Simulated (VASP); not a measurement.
# LiH (Fm-3m) in VASP: further runs

LiH is run at these levels: PBE, HF; tasks: single point.

All numbers are computed with VASP 6.6.1; they aren't measurements. Logs are shortened: lines on timing, memory, paths and dates and some standing lists are left out, and cuts for length are marked.

## (1) The cell of the first run

Symmetry: Fm-3m, No. 225, cubic system. The conventional cell has a = 4.007 Å, b = 4.007 Å, c = 4.007 Å, α = 90.00°, β = 90.00°, γ = 90.00°. Within 2.7 Å of Li (site symmetry m-3m) lie 6 H at 2.00 Å. H (site symmetry m-3m) has 6 Li at 2.00 Å within 2.7 Å.

## (2) Single point, PBE

Contents of INCAR:

```
ALGO     = Normal         # electronic algorithm
EDIFF    = 1E-7           # SCF threshold, eV
ENCUT    = 520            # plane-wave cutoff, eV
GGA      = PE             # functional
ISIF     = 2              # what is computed and relaxed
ISMEAR   = 0              # smearing method
LASPH    = T              # aspherical terms in the spheres
LCHARG   = F              # write CHGCAR
LREAL    = F              # projectors in reciprocal space
LUSENCCL = F            
LWAVE    = F              # write WAVECAR
NBANDS   = 9              # bands
NELM     = 60             # most SCF steps
PREC     = Accurate       # precision mode
SIGMA    = 0.01           # smearing width, eV
```

Contents of KPOINTS:

```
k-points
0
Gamma
  6 6 6
```

Contents of POSCAR:

```
LiH
1.0
    0.0000000000      2.0034509841      2.0034509841
    2.0034509841      0.0000000000      2.0034509841
    2.0034509841      2.0034509841      0.0000000000
Li H
1 1
Direct
    0.0000000000      0.0000000000      0.0000000000
    0.5000000000      0.5000000000      0.5000000000
```

Potentials or basis: VASP PAW PBE potentials, release 64 (Li_sv, H).

Launch:

```sh
> cat potpaw_PBE.64/Li_sv/POTCAR potpaw_PBE.64/H/POTCAR > POTCAR
> mpirun -np 1 vasp_std > vasp.out
```

OUTCAR:

```text
EDIFF = 1E-7
   ENCUT = 520
   GGA = PE
   ISIF = 2
   ISMEAR = 0
   LASPH = T
   LREAL = F
   NELM = 60
   PREC = Accurate

 ion  position               nearest neighbor table
   1  0.000  0.000  0.000-
   2  0.500  0.500  0.500-

  LATTYP: Found a face centered cubic cell.
 ALAT       =     4.0069019682

  Lattice vectors:

 A1 = (   0.0000000000,   2.0034509841,   2.0034509841)
 A2 = (   2.0034509841,   0.0000000000,   2.0034509841)
 A3 = (   2.0034509841,   2.0034509841,   0.0000000000)

Analysis of symmetry for initial positions (statically):
=====================================================================
 Subroutine PRICEL returns:
 Original cell was already a primitive cell.

 Routine SETGRP: Setting up the symmetry group for a
 face centered cubic supercell.

 Subroutine GETGRP returns: Found 48 space group operations
 (whereof 48 operations were pure point group operations)
 out of a pool of 48 trial point group operations.

The static configuration has the point symmetry O_h .

Analysis of symmetry for dynamics (positions and initial velocities):
=====================================================================
 Subroutine PRICEL returns:
 Original cell was already a primitive cell.

 Routine SETGRP: Setting up the symmetry group for a
 face centered cubic supercell.

 Subroutine GETGRP returns: Found 48 space group operations
 (whereof 48 operations were pure point group operations)
 out of a pool of 48 trial point group operations.

The dynamic configuration has the point symmetry O_h .

 Subroutine INISYM returns: Found 48 space group operations
 (whereof 48 operations are pure point group operations),
 and found     1 'primitive' translations

----------------------------------------------------------------------------------------

                                     Primitive cell

  volume of cell :      16.0830

  direct lattice vectors                    reciprocal lattice vectors
     0.000000000  2.003450984  2.003450984    -0.249569370  0.249569370  0.249569370
     2.003450984  0.000000000  2.003450984     0.249569370 -0.249569370  0.249569370
     2.003450984  2.003450984  0.000000000     0.249569370  0.249569370 -0.249569370

  length of vectors
     2.833307553  2.833307553  2.833307553     0.432266829  0.432266829  0.432266829

  position of ions in fractional coordinates (direct lattice)
     0.000000000  0.000000000  0.000000000
     0.500000000  0.500000000  0.500000000

  ion indices of the primitive-cell ions
   primitive index   ion index
                 1           1
                 2           2

----------------------------------------------------------------------------------------

 KPOINTS: k-points

Automatic generation of k-mesh.
 Grid dimensions read from file:
 generate k-points for:    6    6    6

 Generating k-lattice:

  Cartesian coordinates                     Fractional coordinates (reciprocal lattice)
    -0.041594895  0.041594895  0.041594895     0.166666667  0.000000000  0.000000000
     0.041594895 -0.041594895  0.041594895     0.000000000  0.166666667  0.000000000
     0.041594895  0.041594895 -0.041594895     0.000000000  0.000000000  0.166666667

  Length of vectors
     0.072044471  0.072044471  0.072044471

  Shift w.r.t. Gamma in fractional coordinates (k-lattice)
     0.000000000  0.000000000  0.000000000

 Subroutine IBZKPT returns following result:
 ===========================================

 Found     16 irreducible k-points:

 Following reciprocal coordinates:
            Coordinates               Weight
  0.000000  0.000000  0.000000      1.000000
  0.166667  0.000000  0.000000      8.000000
  0.333333  0.000000  0.000000      8.000000
  0.500000  0.000000  0.000000      4.000000
  0.166667  0.166667  0.000000      6.000000
  0.333333  0.166667  0.000000     24.000000
[... 8 lines left out ...]
 -0.333333  0.333333  0.166667     24.000000
 -0.333333  0.500000  0.166667     12.000000
   k-points           NKPTS =     16   k-points in BZ     NKDIM =     16   number of bands    NBANDS=      9
   number of dos      NEDOS =    301   number of ions     NIONS =      2
   total plane-waves  NPLWV =  13824
   dimension x,y,z NGX =    24 NGY =   24 NGZ =   24
   dimension x,y,z NGXF=    48 NGYF=   48 NGZF=   48
   ions per type =               1   1
   NGX,Y,Z   is equivalent  to a cutoff of  14.08, 14.08, 14.08 a.u.
   NGXF,Y,Z  is equivalent  to a cutoff of  28.16, 28.16, 28.16 a.u.
 SYSTEM =  unknown system
   PREC   = accura    normal or accurate (medium, high low for compatibility)
   ISTART =      0    job   : 0-new  1-cont  2-samecut
   ICHARG =      2    charge: 1-file 2-atom 10-const
   ISPIN  =      1    spin polarized calculation?
   LNONCOLLINEAR =      F non collinear calculations
   LSORBIT =      F    spin-orbit coupling
   LASPH  =      T    aspherical Exc in radial PAW
   ENCUT  =  520.0 eV  38.22 Ry    6.18 a.u.   5.27  5.27  5.27*2*pi/ulx,y,z
   NELM   =     60;   NELMIN=  2; NELMDL= -5     # of ELM steps
   EDIFF  = 0.1E-06   stopping-criterion for ELM
   LREAL  =      F    real-space projection
   EDIFFG = 0.1E-05   stopping-criterion for IOM
   NSW    =      0    number of steps for IOM
   IBRION =     -1    ionic relax: 0-MD 1-quasi-New 2-CG
   NFREE  =      0    steps in history (QN), initial steepest desc. (CG)
   ISIF   =      2    stress and relaxation
   ISYM   =      2    0-nonsym 1-usesym 2-fastsym
   POTIM  = 0.5000    time-step for ionic-motion
   TEBEG  =    0.0;   TEEND  =   0.0 temperature during run
   PSTRESS=    0.0 pullay stress
   NELECT =       4.0000    total number of electrons
   NUPDOWN=      -1.0000    fix difference up-down
   EMIN   =  10.00;   EMAX   =-10.00  energy-range for DOS
   EFERMI =   0.00;   METHOD = LEGACY
   ISMEAR =     0;   SIGMA  =   0.01  broadening in eV -4-tet -1-fermi 0-gaus
   EFERMI_NEDOS =   21; number of points for ismear=-14 and -15
   IALGO  =     38    algorithm
   IMIX   =      4    mixing-type and parameters
     AMIX     =   0.40;   BMIX     =  1.00
     AMIX_MAG =   1.60;   BMIX_MAG =  1.00
  volume/ion in A,a.u.               =       8.04        54.27
  Fermi-wavevector in a.u.,A,eV,Ry     =   1.029531  1.945532 14.421280  1.059934
  Thomas-Fermi vector in A             =   2.163583
   LORBIT       =      0    0 simple, 1 ext, 2 COOP (PROOUT), +10 PAW based schemes
   GGA     = PE    functional components
   LHFCALC =     F    Hartree Fock is set to
   AEXX    =    0.0000 exact exchange contribution
   IVDW    =     0    specifies the selected vdW correction
   LEPSILON=     F    determine dielectric tensor
   LRPA    =     F    only Hartree local field effects (RPA)
 non-spin polarized calculation
 Gauss-broadening in eV      SIGMA  =   0.01
  energy-cutoff  :      520.00
  volume of cell :       16.08
 maximum number of plane-waves:       444
 NGX is ok and might be reduce to    24
   NGX = 11   NGY = 11   NGZ = 11

 number of electron       3.9999995 magnetization

 Free energy of the ion-electron system (eV)
  ---------------------------------------------------
  ext. energy  EPLUGINS =         0.00000000
  ---------------------------------------------------
  free energy    TOTEN  =        -6.12605468 eV

  energy without entropy =       -6.12605468  energy(sigma->0) =       -6.12605468

 E-fermi :   0.3568     XC(G=0):  -8.5147

 val. band max:        0.0991863876   @ k =   0.5000   0.5000   0.0000
 cond. band min:       3.0761413182   @ k =   0.5000   0.5000   0.0000
 fundamental gap:      2.9769549307
 Fermi energy:         0.3568023765

 k-point     1 :       0.0000    0.0000    0.0000
  band No.  band energies     occupation
      1     -44.1936      2.00000
      2      -5.3394      2.00000
      3      16.2110      0.00000
      4      18.0007      0.00000
      5      18.0007      0.00000
      6      18.0007      0.00000
      7      22.7191      0.00000
      8      22.7191      0.00000
      9      22.7192      0.00000

 k-point     2 :       0.1667    0.0000    0.0000
  band No.  band energies     occupation
      1     -44.1822      2.00000
      2      -4.8535      2.00000
      3      12.6016      0.00000
      4      16.1400      0.00000
      5      17.1786      0.00000
      6      17.1786      0.00000
      7      22.6076      0.00000
      8      23.9664      0.00000
      9      23.9664      0.00000

 k-point     3 :       0.3333    0.0000    0.0000
  band No.  band energies     occupation
      1     -44.1587      2.00000
      2      -3.5479      2.00000
      3       7.4239      0.00000
      4      14.4168      0.00000
      5      16.5535      0.00000
      6      16.5535      0.00000
      7      20.6998      0.00000
      8      20.6998      0.00000
      9      25.1559      0.00000

 k-point     4 :       0.5000    0.0000    0.0000
  band No.  band energies     occupation
      1     -44.1471      2.00000
      2      -2.5332      2.00000
      3       5.0223      0.00000
      4      13.7713      0.00000
      5      16.6100      0.00000
      6      16.6100      0.00000
      7      19.1871      0.00000
      8      19.1872      0.00000
      9      27.4308      0.00000
[... 109 lines left out ...]
 k-point    14 :       0.5000    0.3333    0.1667
  band No.  band energies     occupation
      1     -44.1439      2.00000
      2      -2.1584      2.00000
      3       7.2807      0.00000
      4       8.1339      0.00000
      5      12.9995      0.00000
      6      17.3841      0.00000
      7      20.9273      0.00000
      8      25.2988      0.00000
      9      29.2525      0.00000

 k-point    15 :      -0.3333    0.3333    0.1667
  band No.  band energies     occupation
      1     -44.1363      2.00000
      2      -0.9999      2.00000
      3       5.2767      0.00000
      4       7.1785      0.00000
      5      12.5888      0.00000
      6      17.0493      0.00000
      7      23.9744      0.00000
      8      25.7475      0.00000
      9      27.6858      0.00000

 k-point    16 :      -0.3333    0.5000    0.1667
  band No.  band energies     occupation
      1     -44.1328      2.00000
      2      -0.0765      2.00000
      3       4.0967      0.00000
      4       7.1186      0.00000
      5      11.6578      0.00000
      6      17.6376      0.00000
      7      19.9301      0.00000
      8      29.0171      0.00000
      9      29.2396      0.00000

------------------------ aborting loop because EDIFF is reached ----------------------------------------

  FORCE on cell =-STRESS in cart. coord.  units (eV):
  Direction    XX          YY          ZZ          XY          YZ          ZX
  --------------------------------------------------------------------------------------
  -------------------------------------------------------------------------------------
  Total       -0.0204852     -0.0204852     -0.0204852     -0.0000000      0.0000000      0.0000000
  in kB       -2.0407250     -2.0407250     -2.0407250     -0.0000000      0.0000000      0.0000000
  external PRESSURE =      -2.0407250 kB  Pullay stress =       0.0000000 kB

 VOLUME and BASIS-vectors are now :
 -----------------------------------------------------------------------------
  energy-cutoff  :      520.00
  volume of cell :       16.08
      direct lattice vectors                 reciprocal lattice vectors
     0.000000000  2.003450984  2.003450984    -0.249569370  0.249569370  0.249569370
     2.003450984  0.000000000  2.003450984     0.249569370 -0.249569370  0.249569370
     2.003450984  2.003450984  0.000000000     0.249569370  0.249569370 -0.249569370

 POSITION                                       TOTAL-FORCE (eV/Angst)
 -----------------------------------------------------------------------------------
      0.00000      0.00000      0.00000         0.000000     -0.000000      0.000000
      2.00345      2.00345      2.00345         0.000000      0.000000     -0.000000
 -----------------------------------------------------------------------------------
    total drift:                                0.000000     -0.000000     -0.000000

  FREE ENERGIE OF THE ION-ELECTRON SYSTEM (eV)
  ---------------------------------------------------
  free  energy   TOTEN  =        -6.1260546751 eV

  energy  without entropy=       -6.1260546751  energy(sigma->0) =       -6.12605468
```

It took 7 s on 1 × NVIDIA H100 80GB with 1 thread of Intel Xeon Platinum 8481C at 2.70GHz (Sapphire Rapids), shared host; peak memory 1.1 GiB.

What came out:

* Free energy: -6.1261 eV
* Band gap on the k mesh: 2.98 eV, direct

Caveat: the k points lie up to 0.45 Å⁻¹ apart; the cutoff is under 1.25 times the usual one of these potentials, so pressure, stress and relaxed cells hold a basis-set (Pulay) error.

## (3) Single point, HF

This run uses another cell than the first one, of 8.45 Å³/atom, 1.051 times its volume.

Contents of POSCAR:

```
LiH
1.0
    0.0000000000      2.0367500000      2.0367500000
    2.0367500000      0.0000000000      2.0367500000
    2.0367500000      2.0367500000      0.0000000000
Li H
1 1
Direct
    0.0000000000      0.0000000000      0.0000000000
    0.5000000000      0.5000000000      0.5000000000
```

Contents of INCAR.step1:

```
  ALGO = Normal
  EDIFF = 1E-5
  ENCUT = 520
  GGA = PE
  ISIF = 2
  ISMEAR = 0
  LASPH = True
  LCHARG = False
  LREAL = False
  LUSENCCL = False
  LWAVE = True
  NBANDS = 9
  NELM = 80
  PREC = Accurate
  SIGMA = 0.01
```

Contents of INCAR.step2:

```
  AEXX = 1.0
  AGGAC = 0.0
  ALDAC = 0.0
  ALGO = Normal
  EDIFF = 1E-6
  ENCUT = 520
  GGA = PE
  ISIF = 2
  ISMEAR = 0
  ISTART = 1
  LASPH = True
  LCHARG = False
  LHFCALC = True
  LREAL = False
  LUSENCCL = False
  LWAVE = False
  NBANDS = 9
  NELM = 80
  PREC = Accurate
  PRECFOCK = Normal
  SIGMA = 0.01
```

KPOINTS is that of step 2.

Potentials or basis: VASP PAW PBE potentials, release 64 (Li_sv, H).

Launch:

```sh
> cat potpaw_PBE.64/Li_sv/POTCAR potpaw_PBE.64/H/POTCAR > POTCAR
> cp INCAR.step1 INCAR
> mpirun -np 1 vasp_std > vasp.out
> cp INCAR.step2 INCAR
> mpirun -np 1 vasp_std > vasp.out
```

Run time: 2.6 min. Hardware: 1 × NVIDIA H100 80GB with 1 thread of Intel Xeon Platinum 8481C at 2.70GHz (Sapphire Rapids), shared host; peak memory 1.1 GiB.

It converged, with:

```
Free energy            : -9.3709 eV
Band gap on the k mesh : 10.98 eV, direct
```

Levels at points of the mesh, in eV from the valence-band top:
```
           k point  band 1  band 2  band 3  band 4  band 5  band 6
(0.00, 0.00, 0.00)  -56.46   -7.32   26.24   27.20   27.20   27.20
(0.50, 0.00, 0.00)  -56.41   -3.18   12.89   23.19   25.74   25.74
(0.50, 0.50, 0.00)  -56.40    0.00   10.98   19.73   19.73   22.93
```

Caveat: the k points lie up to 0.45 Å⁻¹ apart; the cutoff is under 1.25 times the usual one of these potentials, so pressure, stress and relaxed cells hold a basis-set (Pulay) error; the PAW data sets were made with another functional, which shifts forces and pressure a little.
